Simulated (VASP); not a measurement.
# AgBr: input slips in a band-gap run and what they do, part 2 of 2

Aim: see how common mistakes in a band-structure run show up, on AgBr. The starting structure is a measured crystal structure from the Crystallography Open Database. Cell and atoms stay as given unless a step says otherwise.

VASP 6.6.1.

Results so far: reference 0.405 eV; a wide metal-type smearing 0.407 eV; one electron missing no gap to read.

The database entry behind the starting cell differs from later determinations by our own check (about 0.6 % short of the room-temperature cell), so it need not match the best structure at ambient conditions.

**5. Bands with no empty bands**

Level of this step: LDA; plane waves and PAW (Ag, Br) (VASP).

A slip made on purpose: no empty bands. Against step 2 the input has NBANDS = 9 and no band path (also changed: NELM).

The input, INCAR:

```
SYSTEM = AgBr
PREC = Accurate
ENCUT = 350
EDIFF = 1E-06
NELM = 60
ISMEAR = 0
SIGMA = 0.03
LREAL = .FALSE.
ALGO = Normal
GGA = CA
NBANDS = 9
LORBIT = 11
LWAVE = .FALSE.
LCHARG = .FALSE.
KPAR = 4
```

The input, POSCAR:

```
AgBr
1.0
    0.0000000000      2.8701500000      2.8701500000
    2.8701500000      0.0000000000      2.8701500000
    2.8701500000      2.8701500000      0.0000000000
Ag Br
1 1
Direct
    0.0000000000      0.0000000000      0.0000000000
    0.5000000000      0.5000000000      0.5000000000
```

The input, KPOINTS:

```
Automatic mesh
0
Gamma
6 6 6
0 0 0
```

The projector-augmented-wave data sets are Ag and Br (LDA family, release 64).

The run is started by

```console
$ mpirun -np 4 vasp_std
```

The program printed:

```text
[... set-up lines as in an earlier step ...]
 entering main loop
       N       E                     dE             d eps       ncg     rms          rms(c)
DAV:   1     0.842358737011E+02    0.84236E+02   -0.71540E+03   312   0.127E+03
DAV:   2    -0.109749059865E+01   -0.85333E+02   -0.85333E+02   342   0.270E+02
DAV:   3    -0.628954740858E+01   -0.51921E+01   -0.51921E+01   329   0.602E+01
DAV:   4    -0.646365489204E+01   -0.17411E+00   -0.17411E+00   321   0.982E+00
[...]
DAV:  10    -0.635817789086E+01   -0.40449E-05   -0.30852E-05   294   0.655E-02    0.160E-02
DAV:  11    -0.635817903485E+01   -0.11440E-05   -0.87391E-06   290   0.360E-02    0.459E-03
DAV:  12    -0.635817861195E+01    0.42290E-06   -0.24584E-06   240   0.206E-02
 -----------------------------------------------------------------------------
|                                                                             |
|           W    W    AA    RRRRR   N    N  II  N    N   GGGG   !!!           |
|           W    W   A  A   R    R  NN   N  II  NN   N  G    G  !!!           |
|           W    W  A    A  R    R  N N  N  II  N N  N  G       !!!           |
|           W WW W  AAAAAA  RRRRR   N  N N  II  N  N N  G  GGG   !            |
|           WW  WW  A    A  R   R   N   NN  II  N   NN  G    G                |
|           W    W  A    A  R    R  N    N  II  N    N   GGGG   !!!           |
|                                                                             |
|     Your highest band is occupied at some k-points! Unless you are          |
|     performing a calculation for an insulator or semiconductor, without     |
|     unoccupied bands, you have included TOO FEW BANDS!! Please increase     |
|     the parameter NBANDS in file INCAR to ensure that the highest band      |
|     is unoccupied at all k-points. It is always recommended to include      |
|     a few unoccupied bands to accelerate the convergence of                 |
|     molecular-dynamics runs (even for insulators or semiconductors),        |
|     since the presence of unoccupied bands improves wavefunction            |
|     prediction and helps to suppress 'band-crossings'.                      |
|                                                                             |
 -----------------------------------------------------------------------------

   1 F= -.63581786E+01 E0= -.63581786E+01  d E =-.106046E-13
```

The job ended after 2.8 s (4 MPI ranks of AMD EPYC 7R43, shared host; peak memory 0.41 GiB).

From OUTCAR (step 5):

```text
  Total       -1.3401311     -1.3401311     -1.3401311      0.0000000      0.0000000     -0.0000000
  in kB      -45.4060893    -45.4060893    -45.4060893      0.0000000      0.0000000     -0.0000000
  external PRESSURE =     -45.4060893 kB  Pullay stress =       0.0000000 kB

 POSITION                                       TOTAL-FORCE (eV/Angst)
 -----------------------------------------------------------------------------------
      0.00000      0.00000      0.00000         0.000000      0.000000     -0.000000
      2.87015      2.87015      2.87015         0.000000     -0.000000      0.000000
 -----------------------------------------------------------------------------------
    total drift:                                0.000000      0.000000      0.000000

  FREE ENERGIE OF THE ION-ELECTRON SYSTEM (eV)
  ---------------------------------------------------
  free  energy   TOTEN  =        -6.3581786119 eV

  energy  without entropy=       -6.3581786119  energy(sigma->0) =       -6.35817861

[... 1 part as in an earlier step ...]

[... 2 further parts left out ...]
[key lines of the parts left out:]
E-fermi :   3.6459
```

The run converges, yet it holds no empty band, so no gap can be read from it.

**6. Bands with a hybrid's name typed into the meta-GGA tag**

A slip made on purpose: a hybrid's name typed into the meta-GGA tag. Against step 2 the input has METAGGA = HSE06 and no GGA (also changed: NELM).

INCAR: that of step 5 with these lines changed.

```diff
@@ -9,4 +9,3 @@
 ALGO = Normal
-GGA = CA
-NBANDS = 9
+NBANDS = 21
 LORBIT = 11
@@ -15 +14,2 @@
 KPAR = 4
+METAGGA = HSE06
```

POSCAR is that of step 5.

KPOINTS is that of step 5.

The input, KPOINTS_OPT:

```
Line mode
10
Line-mode
Reciprocal
  0.00000000   0.00000000   0.00000000 GAMMA
  0.50000000   0.00000000   0.50000000 X

  0.50000000   0.00000000   0.50000000 X
  0.50000000   0.25000000   0.75000000 W

  0.50000000   0.25000000   0.75000000 W
  0.37500000   0.37500000   0.75000000 K

  0.37500000   0.37500000   0.75000000 K
  0.00000000   0.00000000   0.00000000 GAMMA

  0.00000000   0.00000000   0.00000000 GAMMA
  0.50000000   0.50000000   0.50000000 L

  0.50000000   0.50000000   0.50000000 L
  0.62500000   0.25000000   0.62500000 U

  0.62500000   0.25000000   0.62500000 U
  0.50000000   0.25000000   0.75000000 W

  0.50000000   0.25000000   0.75000000 W
  0.50000000   0.50000000   0.50000000 L

  0.50000000   0.50000000   0.50000000 L
  0.37500000   0.37500000   0.75000000 K

  0.62500000   0.25000000   0.62500000 U
  0.50000000   0.00000000   0.50000000 X
```

The run is started by

```console
$ mpirun -np 4 vasp_std
```

The program printed:

```text
[banner, memory and clock lines left out]
running    4 mpi-ranks, on    1 nodes
[...]
|                                                                             |
|     EEEEEEE  RRRRRR   RRRRRR   OOOOOOO  RRRRRR      ###     ###     ###     |
|     E        R     R  R     R  O     O  R     R     ###     ###     ###     |
|     E        R     R  R     R  O     O  R     R     ###     ###     ###     |
|     EEEEE    RRRRRR   RRRRRR   O     O  RRRRRR       #       #       #      |
|     E        R   R    R   R    O     O  R   R                               |
|     E        R    R   R    R   O     O  R    R      ###     ###     ###     |
|     EEEEEEE  R     R  R     R  OOOOOOO  R     R     ###     ###     ###     |
|                                                                             |
|     Error: One of the selected functionals does not exist.                  |
|                                                                             |
|       ---->  I REFUSE TO CONTINUE WITH THIS SICK JOB ... BYE!!! <----       |
|                                                                             |

1
1
1
1
```

It took 4.8 s on 4 MPI ranks.

VASP stopped with this message: “Error: One of the selected functionals does not exist”.

**7. All runs side by side**

```csv
run,ended,gap (eV),change (eV),core minutes
reference,converged,0.405,-,0.827
a wide metal-type smearing,converged,0.407,0.002,1.01
one electron missing,converged,none,-,0.96
no empty bands,converged,-,-,0.187
a hybrid's name typed into the meta-GGA tag,stopped by VASP,-,-,0.32
```

Core minutes are wall time times ranks of the run shown, on a shared host.

**8. Results**

* reference gap: 0.405 eV
* gap with a wide metal-type smearing: 0.407 eV
* gap with one electron missing: none to read from the occupations
* run with no empty bands: converged
* run with a hybrid's name typed into the meta-GGA tag: stopped by VASP

**Reading.** VASP stopped by itself in the run with a hybrid's name typed into the meta-GGA tag. The run without empty bands converged, and still can't show a gap. Finished, but with signs in the output that stand out against the reference: a wide metal-type smearing, with the gap changed by less than 0.01 eV (signs: a large entropy term in the energy); one electron missing, with no gap to read, since by its occupations the run counts as a metal (its levels may still leave one) (signs: a warning on the charge density and a stress of up to 44.5 GPa). Further runs on this material are not shown.

[Lines on the potential files, build, host, timing and source positions are cut from VASP's logs without a mark.]

[Logs are printed without paths, hosts, clocks, repeated set-up lines and the standing remarks that a program may print on its own settings, such as how far it seeks lower states.]

[Hosts, paths, dates, database ids (printed as entryN), source tags and the programs' standing remarks are cut or masked in the printed files.]
